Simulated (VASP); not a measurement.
# SiS2: cell size against the level of theory, part 2 of 2

How close do the usual functionals come to the cell of SiS2? LASPH is on for some levels and off for others; the table marks which. The start is a cell from a database of measured crystal structures.

VASP 6.6.1, plane waves and PAW; the level of theory is named at each step.

So far. Step 2 (Relaxation with PBE): It ends with a largest force of 0.002 eV/Å and a pressure of 0.01 GPa. The volume lies +28.2 % from that of the database's start. That is far more than a functional's usual error. The conventional cell has a = 6.206, b = 10.903 and c = 5.587 Å.

## 3. Relaxation with LDA

This step: LDA; plane waves and PAW (Si, S) (VASP 6.6.1).

LDA, the lowest rung, knows the local density alone.

Contents of INCAR:

```
SYSTEM = SiS2
PREC = Accurate
ENCUT = 520
EDIFF = 1E-06
NELM = 100
ISMEAR = -1
SIGMA = 0.05
LREAL = .FALSE.
ALGO = Normal
GGA = CA
NBANDS = 22
LORBIT = 11
LWAVE = .FALSE.
LCHARG = .FALSE.
KPAR = 2
IBRION = 2
NSW = 60
ISIF = 3
EDIFFG = -0.01
```

Contents of POSCAR:

```
SiS2
1.0
   -2.7820000000      4.7725000000      2.7760000000
    2.7820000000     -4.7725000000      2.7760000000
    2.7820000000      4.7725000000     -2.7760000000
Si S
2 4
Direct
    0.7500000000      0.7500000000      0.0000000000
    0.2500000000      0.2500000000      0.0000000000
    0.1182000000      0.2088000000      0.3270000000
    0.8818000000      0.7912000000      0.6730000000
    0.6182000000      0.2912000000      0.9094000000
    0.3818000000      0.7088000000      0.0906000000
```

Contents of KPOINTS:

```
Automatic mesh
0
Gamma
7 7 7
0 0 0
```

PAW data sets: Si and S (PBE family, release 64).

On the command line:

```
> mpirun -np 2 vasp_std
```

The program printed:

```text
[banner, memory and clock lines left out]
running    2 mpi-ranks, on    1 nodes
 distrk:  each k-point on    1 cores,    2 groups
 distr:  one band on    1 cores,    1 groups

 POSCAR found type information on POSCAR SiS
 POSCAR found :  2 types and       6 ions
|                                                                             |
|               ----> ADVICE to this user running VASP <----                  |
|                                                                             |
|     You enforced a specific xc type in the INCAR file but a different       |
|     [... a line on the potential file left out ...]
|     I HOPE YOU KNOW WHAT YOU ARE DOING!                                     |
|                                                                             |

 LDA part: xc-table for (Slater(with rela. corr.)+CA(PZ))
 , standard interpolation
 POSCAR, INCAR and KPOINTS ok, starting setup
 FFT: planning ... GRIDC
 FFT: planning ... GRID_SOFT
 FFT: planning ... GRID
 WAVECAR not read
 entering main loop
       N       E                     dE             d eps       ncg     rms          rms(c)
DAV:   1     0.157042342185E+03    0.15704E+03   -0.13054E+04  2816   0.122E+03
DAV:   2    -0.216983023903E+02   -0.17874E+03   -0.17002E+03  3952   0.203E+02
DAV:   3    -0.351264876832E+02   -0.13428E+02   -0.13321E+02  3578   0.619E+01
DAV:   4    -0.354156021527E+02   -0.28911E+00   -0.28831E+00  3572   0.107E+01
DAV:   5    -0.354245439406E+02   -0.89418E-02   -0.89368E-02  3606   0.184E+00    0.165E+01
DAV:   6    -0.345077798419E+02    0.91676E+00   -0.14352E+00  3434   0.544E+00    0.902E+00
DAV:   7    -0.343489246510E+02    0.15886E+00   -0.10013E+00  3446   0.453E+00    0.268E+00
DAV:   8    -0.343410667662E+02    0.78579E-02   -0.98608E-02  3512   0.168E+00    0.833E-01
DAV:   9    -0.343403909668E+02    0.67580E-03   -0.40038E-03  3568   0.358E-01    0.376E-01
DAV:  10    -0.343402156367E+02    0.17533E-03   -0.15269E-03  3522   0.202E-01    0.749E-02
DAV:  11    -0.343402046055E+02    0.11031E-04   -0.10642E-04  3542   0.620E-02    0.454E-02
DAV:  12    -0.343402064790E+02   -0.18735E-05   -0.13971E-05  3542   0.200E-02    0.142E-02
DAV:  13    -0.343402072434E+02   -0.76440E-06   -0.17597E-06  2524   0.766E-03
   1 F= -.34340207E+02 E0= -.34340207E+02  d E =-.343402E+02
 curvature:   0.00 expect dE= 0.000E+00 dE for cont linesearch  0.000E+00
 trial: gam= 0.00000 g(F)=  0.156E-02 g(S)=  0.890E-02 ort = 0.000E+00 (trialstep = 0.100E+01)
 search vector abs. value=  0.105E-01
 bond charge predicted
       N       E                     dE             d eps       ncg     rms          rms(c)
DAV:   1    -0.343629013502E+02   -0.22695E-01   -0.47723E-01  3086   0.350E+00    0.828E-01
DAV:   2    -0.343491271528E+02    0.13774E-01   -0.35184E-02  3506   0.962E-01    0.312E-01
DAV:   3    -0.343463878767E+02    0.27393E-02   -0.87548E-03  3386   0.418E-01    0.142E-01
DAV:   4    -0.343461951228E+02    0.19275E-03   -0.37598E-04  3662   0.109E-01    0.765E-02
DAV:   5    -0.343461740727E+02    0.21050E-04   -0.33129E-05  3526   0.336E-02    0.414E-02
DAV:   6    -0.343461681205E+02    0.59522E-05   -0.12678E-05  3524   0.177E-02    0.129E-02
DAV:   7    -0.343461681971E+02   -0.76575E-07   -0.90007E-07  2464   0.569E-03
   2 F= -.34346168E+02 E0= -.34346168E+02  d E =-.596095E-02
[... from here on, the cycles between the ionic steps are left out ...]
   3 F= -.34346276E+02 E0= -.34346276E+02  d E =-.606886E-02
   4 F= -.34350532E+02 E0= -.34350532E+02  d E =-.425630E-02
   5 F= -.34354243E+02 E0= -.34354243E+02  d E =-.796657E-02
   6 F= -.34359017E+02 E0= -.34359017E+02  d E =-.477473E-02
   7 F= -.34369008E+02 E0= -.34369008E+02  d E =-.147649E-01
   8 F= -.34363131E+02 E0= -.34363131E+02  d E =-.888804E-02
   9 F= -.34371350E+02 E0= -.34371350E+02  d E =-.171070E-01
  10 F= -.34371400E+02 E0= -.34371400E+02  d E =-.171574E-01
  11 F= -.34371486E+02 E0= -.34371486E+02  d E =-.858027E-04
  12 F= -.34371617E+02 E0= -.34371617E+02  d E =-.216674E-03
  13 F= -.34372037E+02 E0= -.34372037E+02  d E =-.420475E-03
  14 F= -.34372709E+02 E0= -.34372709E+02  d E =-.109249E-02
  15 F= -.34372740E+02 E0= -.34372740E+02  d E =-.112365E-02
  16 F= -.34373090E+02 E0= -.34373090E+02  d E =-.349472E-03
  17 F= -.34373134E+02 E0= -.34373134E+02  d E =-.393841E-03
  18 F= -.34373268E+02 E0= -.34373268E+02  d E =-.133949E-03
  19 F= -.34373271E+02 E0= -.34373271E+02  d E =-.136641E-03
  20 F= -.34373430E+02 E0= -.34373430E+02  d E =-.159427E-03
  21 F= -.34373874E+02 E0= -.34373874E+02  d E =-.602625E-03
  22 F= -.34374650E+02 E0= -.34374650E+02  d E =-.137863E-02
  23 F= -.34375733E+02 E0= -.34375733E+02  d E =-.246173E-02
  24 F= -.34376226E+02 E0= -.34376226E+02  d E =-.295540E-02
  25 F= -.34376300E+02 E0= -.34376300E+02  d E =-.302881E-02
  26 F= -.34376191E+02 E0= -.34376191E+02  d E =-.292001E-02
  27 F= -.34376300E+02 E0= -.34376300E+02  d E =-.302884E-02
  28 F= -.34376305E+02 E0= -.34376305E+02  d E =-.303431E-02
  29 F= -.34376246E+02 E0= -.34376246E+02  d E =0.591128E-04
  30 F= -.34376359E+02 E0= -.34376359E+02  d E =-.541191E-04
  31 F= -.34376429E+02 E0= -.34376429E+02  d E =-.693339E-04
 trial-energy change:   -0.000069  1 .order   -0.000068   -0.000080   -0.000056
 step:   1.8461(harm=  1.8461)  dis= 0.00488  next Energy=   -34.376493 (dE=-0.133E-03)
 bond charge predicted
       N       E                     dE             d eps       ncg     rms          rms(c)
DAV:   1    -0.343761529801E+02    0.27555E-03   -0.83460E-02  2834   0.136E+00    0.885E-02
DAV:   2    -0.343765163960E+02   -0.36342E-03   -0.40188E-03  3790   0.360E-01    0.543E-02
DAV:   3    -0.343765051673E+02    0.11229E-04   -0.54033E-05  3536   0.481E-02    0.414E-02
DAV:   4    -0.343764938531E+02    0.11314E-04   -0.55288E-05  3530   0.399E-02    0.160E-02
DAV:   5    -0.343764947068E+02   -0.85370E-06   -0.10725E-05  3410   0.183E-02    0.462E-03
DAV:   6    -0.343764947517E+02   -0.44903E-07   -0.32869E-07  2218   0.358E-03
  32 F= -.34376495E+02 E0= -.34376495E+02  d E =-.135422E-03
 curvature:  -5.85 expect dE=-0.307E-04 dE for cont linesearch -0.593E-08
 trial: gam=-0.10933 g(F)=  0.463E-07 g(S)=  0.520E-05 ort = 0.964E-06 (trialstep = 0.813E+00)
 search vector abs. value=  0.160E-04
 reached required accuracy - stopping structural energy minimisation
```

Run time: 26 min. Hardware: 2 MPI ranks of Intel Xeon Platinum 8175M at 2.50GHz (Skylake/Cascade Lake), shared host; peak memory 0.71 GiB.

Parts of OUTCAR (step 3):

```text
 Found     64 irreducible k-points:

   NELECT =      32.0000    total number of electrons

 E-fermi :   3.7074

 k-point     1 :       0.0000    0.0000    0.0000
  band No.  band energies     occupation
    ...
     12       0.8155      2.00000
     13       1.1438      2.00000
     14       1.8563      2.00000
     15       1.9788      2.00000
     16       2.1958      2.00000
     17       5.7385      0.00000
     18       6.4704      0.00000
     19       6.4966      0.00000
     20       8.5493      0.00000
     21       9.0088      0.00000
    ...

 k-point     2 :       0.1429   -0.0000    0.0000
  band No.  band energies     occupation
    ...
     12       0.6765      2.00000
     13       0.8897      2.00000
     14       1.7204      2.00000
     15       1.9305      2.00000
     16       2.0625      2.00000
     17       5.9736      0.00000
     18       6.4470      0.00000
     19       6.9297      0.00000
     20       8.1683      0.00000
     21       8.7709      0.00000
    ...

  Total        0.0094852      0.0165354      0.0168150     -0.0000000      0.0000000      0.0000000
  in kB        0.1110261      0.1935510      0.1968234     -0.0000000      0.0000000      0.0000000
  external PRESSURE =       0.1671335 kB  Pullay stress =       0.0000000 kB

  energy-cutoff  :      520.00
  volume of cell :      136.88
      direct lattice vectors                 reciprocal lattice vectors
    -2.856729910  4.342957841  2.758139821     0.000000000  0.115128909  0.181281600
     2.856729910 -4.342957841  2.758139821     0.175025297  0.000000000  0.181281600
     2.856729910  4.342957841 -2.758139821     0.175025297  0.115128909  0.000000000

 POSITION                                       TOTAL-FORCE (eV/Angst)
 -----------------------------------------------------------------------------------
      2.85673      4.34296      1.37907        -0.000000     -0.000000     -0.000000
      2.85673      4.34296     -1.37907         0.000000     -0.000000     -0.000000
      1.19339      1.10477      0.00000         0.000203      0.000446     -0.000000
      1.66334      3.23819      2.75814        -0.000203     -0.000446      0.000000
      1.66334      5.44773      0.00000        -0.000203      0.000446      0.000000
      1.19339     -1.10477      2.75814         0.000203     -0.000446      0.000000
 -----------------------------------------------------------------------------------
    total drift:                               -0.000000      0.000000      0.000000

  FREE ENERGIE OF THE ION-ELECTRON SYSTEM (eV)
  ---------------------------------------------------
  free  energy   TOTEN  =       -34.3764947517 eV

  energy  without entropy=      -34.3764947516  energy(sigma->0) =      -34.37649475

 total charge
# of ion       s       p       d       tot
------------------------------------------
    1        0.707   0.873   0.000   1.580
    2        0.707   0.873   0.000   1.580
    3        1.344   2.382   0.000   3.726
    4        1.344   2.382   0.000   3.726
    5        1.344   2.382   0.000   3.726
    6        1.344   2.382   0.000   3.726
--------------------------------------------------
tot          6.789  11.273   0.000  18.062

[... 9 parts as in an earlier step ...]

[... 5 further parts left out ...]
```

CONTCAR:

```
SiS2
   1.00000000000000
    -2.8567299101961865    4.3429578407692713    2.7581398213775237
     2.8567299101961865   -4.3429578407692713    2.7581398213775237
     2.8567299101961865    4.3429578407692713   -2.7581398213775237
  Si              S
     2     4
Direct
     0.7500000000000000    0.7500000000000000    1.0000000000000000
     0.2500000000000000    0.2500000000000000    1.0000000000000000
     0.1271911550665342    0.2088731526119811    0.3360643076785153
     0.8728088449334659    0.7911268473880191    0.6639356923214847
     0.6271911550665341    0.2911268473880189    0.9183180024545460
     0.3728088449334659    0.7088731526119809    0.0816819975454540
```

The bonds form chains, held to each other by dispersion, which LDA lacks; its overbinding stands in for it by accident. The PAW data sets were made with PBE, though LDA sets exist; this is a small mismatch.

Step by step (22 of 32):

| step | energy less that of the first step (eV) | largest force (eV/Å) | pressure (GPa) | volume (Å³) |
| --- | --- | --- | --- | --- |
| 1 | 0.0000 | 0.0899 | -0.60 | 147.43 |
| 2 | -0.0060 | 0.2058 | 0.13 | 145.47 |
| 4 | -0.0103 | 0.1476 | 0.08 | 144.56 |
| 5 | -0.0140 | 0.0226 | -0.27 | 143.27 |
| 7 | -0.0288 | 0.0061 | -0.07 | 138.94 |
| 8 | -0.0229 | 0.0434 | 0.45 | 132.53 |
| 10 | -0.0312 | 0.0213 | 0.13 | 136.51 |
| 11 | -0.0313 | 0.0573 | -0.21 | 136.75 |
| 13 | -0.0318 | 0.0170 | -0.04 | 136.58 |
| 14 | -0.0325 | 0.0129 | 0.01 | 136.40 |
| 16 | -0.0329 | 0.0217 | -0.03 | 136.35 |
| 17 | -0.0329 | 0.0308 | -0.05 | 136.34 |
| 19 | -0.0331 | 0.0270 | 0.10 | 136.18 |
| 20 | -0.0332 | 0.0261 | 0.09 | 136.20 |
| 22 | -0.0344 | 0.0212 | 0.04 | 136.42 |
| 23 | -0.0355 | 0.0177 | -0.01 | 136.68 |
| 25 | -0.0361 | 0.0134 | -0.04 | 137.03 |
| 26 | -0.0360 | 0.0142 | -0.01 | 136.87 |
| 28 | -0.0361 | 0.0134 | -0.03 | 137.00 |
| 29 | -0.0360 | 0.0434 | 0.19 | 136.70 |
| 31 | -0.0362 | 0.0138 | 0.05 | 136.88 |
| 32 | -0.0363 | 0.0005 | 0.02 | 136.88 |

| conventional cell, symmetrised | before | after | change |
| --- | --- | --- | --- |
| a (Å) | 5.564 | 5.713 | +2.7 % |
| b (Å) | 9.545 | 8.686 | -9.0 % |
| c (Å) | 5.552 | 5.516 | -0.6 % |
| volume (Å³/atom) | 24.57 | 22.81 | -7.2 % |

The atoms that moved most (Å, as changes of fractional coordinates times the final cell):

| atom | dx | dy | dz | length |
| --- | --- | --- | --- | --- |
| S4 | 0.000 | -0.078 | 0.000 | 0.078 |
| S3 | 0.000 | 0.078 | 0.000 | 0.078 |
| S5 | 0.000 | 0.078 | 0.000 | 0.078 |
| S6 | 0.000 | -0.078 | 0.000 | 0.078 |

Final coordinates:

```cif
data_structure
_symmetry_space_group_name_H-M 'P 1'
_symmetry_Int_Tables_number 1
_cell_length_a 5.8847
_cell_length_b 5.8847
_cell_length_c 5.8847
_cell_angle_alpha 121.916
_cell_angle_beta 84.876
_cell_angle_gamma 124.100
_cell_volume 136.88
loop_
_atom_site_label
_atom_site_type_symbol
_atom_site_fract_x
_atom_site_fract_y
_atom_site_fract_z
_atom_site_occupancy
Si1 Si 0.75000 0.75000 0.00000 1
Si2 Si 0.25000 0.25000 0.00000 1
S3 S 0.12719 0.20887 0.33606 1
S4 S 0.87281 0.79113 0.66394 1
S5 S 0.62719 0.29113 0.91832 1
S6 S 0.37281 0.70887 0.08168 1
```

This step gave:

- free energy (TOTEN): -34.38 eV
- Fermi energy: 3.707 eV
- pressure: 0.01671 GPa
- conduction bottom at k: -0.4286, -0.4286, 0.4286
- least direct gap at k: -0.4286, 0.4286, 0.4286
- SCF cycles over all ionic steps: 204
- gap on the k-mesh: 2.513 eV
- least direct gap on the k-mesh: 2.708 eV

It ends at 22.81 Å³/atom, -7.2 % from the start, with 0.02 GPa left. The conventional cell has a = 5.713, b = 8.686 and c = 5.516 Å.

## 4. Relaxation with r2SCAN

This step: r2SCAN; plane waves and PAW (Si, S) (VASP 6.6.1).

r2SCAN adds the kinetic-energy density, costs more than a GGA and is run with LASPH.

Changes to INCAR since step 3:

```diff
@@ -9,3 +9,4 @@
 ALGO = Normal
-GGA = CA
+METAGGA = R2SCAN
+LASPH = .TRUE.
 NBANDS = 22
```

POSCAR is that of step 3.

KPOINTS is that of step 3.

On the command line:

```
> mpirun -np 2 vasp_std
```

The program printed:

```text
[banner, memory and clock lines left out]
running    2 mpi-ranks, on    1 nodes
[...]
[... a notice as in an earlier step ...]

 LDA part: xc-table for (None), standard interpolation
 POSCAR, INCAR and KPOINTS ok, starting setup
[...]
entering main loop
       N       E                     dE             d eps       ncg     rms          rms(c)
DAV:   1     0.134498399054E+03    0.13450E+03   -0.13351E+04  2816   0.124E+03
DAV:   2    -0.475543421836E+02   -0.18205E+03   -0.17314E+03  3954   0.207E+02
DAV:   3    -0.609113041149E+02   -0.13357E+02   -0.13257E+02  3578   0.622E+01
DAV:   4    -0.611820355017E+02   -0.27073E+00   -0.27005E+00  3560   0.105E+01
[...]
DAV:  12    -0.541543720959E+02   -0.34881E-05   -0.42751E-05  3542   0.417E-02    0.214E-02
DAV:  13    -0.541543758874E+02   -0.37915E-05   -0.53108E-06  3548   0.172E-02    0.117E-02
DAV:  14    -0.541543764614E+02   -0.57397E-06   -0.38914E-07  2506   0.450E-03
   1 F= -.54154376E+02 E0= -.54154376E+02  d E =-.541544E+02
[... from here on, the cycles between the ionic steps are left out ...]
   2 F= -.54158459E+02 E0= -.54158459E+02  d E =-.408205E-02
   3 F= -.54160862E+02 E0= -.54160862E+02  d E =-.648552E-02
   4 F= -.54162920E+02 E0= -.54162920E+02  d E =-.205757E-02
   5 F= -.54165601E+02 E0= -.54165601E+02  d E =-.473861E-02
   6 F= -.54168447E+02 E0= -.54168447E+02  d E =-.284617E-02
   7 F= -.54173754E+02 E0= -.54173754E+02  d E =-.815340E-02
   8 F= -.54170942E+02 E0= -.54170942E+02  d E =-.534157E-02
   9 F= -.54174732E+02 E0= -.54174732E+02  d E =-.913167E-02
  10 F= -.54174734E+02 E0= -.54174734E+02  d E =-.913345E-02
  11 F= -.54174916E+02 E0= -.54174916E+02  d E =-.181648E-03
  12 F= -.54175140E+02 E0= -.54175140E+02  d E =-.406153E-03
  13 F= -.54175136E+02 E0= -.54175136E+02  d E =0.400535E-05
  14 F= -.54175195E+02 E0= -.54175195E+02  d E =-.543679E-04
[...]
reached required accuracy - stopping structural energy minimisation
```

The job ended after 61 min (2 MPI ranks; peak memory 0.88 GiB; 2 h of CPU time).

From OUTCAR (step 4):

```text
  Total       -0.0368599     -0.0064933      0.0148880      0.0000000      0.0000000      0.0000000
  in kB       -0.3734746     -0.0657917      0.1508492      0.0000000      0.0000000      0.0000000
  external PRESSURE =      -0.0961390 kB  Pullay stress =       0.0000000 kB

 POSITION                                       TOTAL-FORCE (eV/Angst)
 -----------------------------------------------------------------------------------
      0.00000      0.00000      4.15447        -0.000000      0.000000     -0.000000
      0.00000      0.00000      1.38482        -0.000000     -0.000000     -0.000000
      1.15934      1.13280      0.00000        -0.008420      0.004204      0.000000
      1.71850      3.82688      2.76965         0.008420     -0.004204     -0.000000
      1.71850      6.09248      0.00000         0.008420      0.004204     -0.000000
      1.15934     -1.13280      2.76965        -0.008420     -0.004204     -0.000000
 -----------------------------------------------------------------------------------
    total drift:                                0.000000      0.000000     -0.000000

  FREE ENERGIE OF THE ION-ELECTRON SYSTEM (eV)
  ---------------------------------------------------
  free  energy   TOTEN  =       -54.1751945602 eV

  energy  without entropy=      -54.1751945601  energy(sigma->0) =      -54.17519456

[... 2 parts as in an earlier step ...]

[... 2 further parts left out ...]
[key lines of the parts left out:]
E-fermi :   2.3469
```

The bonds form chains, held to each other by dispersion, which r2SCAN holds only at short range, so the spacing between them may come out too wide. The PAW data sets were made with PBE, which is usual practice but a small mismatch for other functionals.

Relaxation path:

```csv
step,energy less that of the first step (eV),largest force (eV/Å),pressure (GPa),volume (Å³)
1,0.0000,0.0452,0.27,147.43
2,-0.0041,0.1044,0.10,148.31
3,-0.0065,0.2058,-0.16,149.80
4,-0.0085,0.1613,0.00,150.09
5,-0.0112,0.0263,0.51,150.98
6,-0.0141,0.0252,0.41,151.95
7,-0.0194,0.0191,0.13,154.89
8,-0.0166,0.0203,-0.34,160.89
9,-0.0204,0.0143,-0.03,156.96
10,-0.0204,0.0143,-0.02,156.84
11,-0.0205,0.0138,0.00,157.08
12,-0.0208,0.0202,0.07,157.82
13,-0.0208,0.0263,-0.09,158.44
14,-0.0208,0.0094,-0.01,158.13
```

```csv
"conventional cell, symmetrised",before,after,change
a (Å),5.564,5.756,+3.4 %
b (Å),9.545,9.919,+3.9 %
c (Å),5.552,5.539,-0.2 %
volume (Å³/atom),24.57,26.35,+7.3 %
```

The atoms that moved most (Å, as changes of fractional coordinates times the final cell):

| atom | dx | dy | dz | length |
| --- | --- | --- | --- | --- |
| S3 | -0.042 | -0.040 | 0.000 | 0.058 |
| S6 | -0.042 | 0.040 | 0.000 | 0.058 |
| S5 | 0.042 | -0.040 | 0.000 | 0.058 |
| S4 | 0.042 | 0.040 | 0.000 | 0.058 |

The relaxed structure:

```
Si S
1.0
    -2.87783    4.95968    2.76965
     2.87783   -4.95968    2.76965
     2.87783    4.95968   -2.76965
Si S
2 4
Direct
  0.75000 0.75000 0.00000
  0.25000 0.25000 0.00000
  0.11420 0.20143 0.31563
  0.88580 0.79857 0.68437
  0.61420 0.29857 0.91278
  0.38580 0.70143 0.08722
```

It ends at 26.35 Å³/atom, +7.3 % from the start, with -0.01 GPa left. The conventional cell has a = 5.756, b = 9.919 and c = 5.539 Å.

## 5. The cells as a table

This step: relaxed cells at several levels; plane waves and PAW (VASP 6.6.1).

No new run; the numbers come from the runs before.

Lengths are those of the conventional cell; cost is the wall time of each run, as given at its step, times its ranks, without the set-up around it; LASPH differs between rows, which moves results and costs too. Results by level, by row:

| level | volume (Å³/atom) | change from the start (%) | a (Å) | b (Å) | c (Å) | cost (core minutes) | LASPH |
| --- | --- | --- | --- | --- | --- | --- | --- |
| PBE | 31.51 | 28.2 | 6.206 | 10.9 | 5.587 | 37 | off |
| LDA | 22.81 | -7.2 | 5.713 | 8.686 | 5.516 | 52.8 | off |
| r2SCAN | 26.35 | 7.3 | 5.756 | 9.919 | 5.539 | 122 | on |

## 6. What came out

| Property | Result |
| --- | --- |
| volume, PBE | 31.51 Å³/atom |
| volume, LDA | 22.81 Å³/atom |
| volume, r2SCAN | 26.35 Å³/atom |

In words: For SiS2 the levels give volumes between 22.81 Å³/atom (LDA) and 31.51 Å³/atom (PBE), a spread of 38.1 %, while the cost of the finished runs spans a factor of 3.3. Against the volume of the start, a cell from experiment, LDA comes nearest (-7.2 %) and PBE lies farthest (+28.2 %); thermal expansion is in that cell alone. The costs hold the number of ionic steps as well as the price of the functional. Against the listed lengths the levels give a from +2.7 % to +11.5 %, b from -9.0 % to +14.2 % and c from -0.6 % to +0.6 %. The bonds form chains, so levels without dispersion can't be trusted for the spacing between them. Within 0.02 Å all end in space group Ibam; the runs can't lower the symmetry of the start. LASPH is on for some levels and off for others, so differences between them are not the functional's alone. Each is a single relaxation on the plane waves of the start cell, so larger changes of volume carry a basis-set error that was not tested here. Zero-point and thermal expansion are not included.

[Lines on the potential files, build, host, timing and source positions are cut from VASP's logs without a mark.]

[Logs are printed without paths, hosts, clocks, repeated set-up lines and the standing remarks that a program may print on its own settings, such as how far it seeks lower states.]

[Hosts, paths, dates, database ids (printed as entryN), source tags and the programs' standing remarks are cut or masked in the printed files.]

[A measured line is paired with the nearest computed mode of its activity, which favours agreement.]

[In band tables of VASP the shares of atoms and orbitals are scaled to a sum of 1 inside the atoms' spheres.]
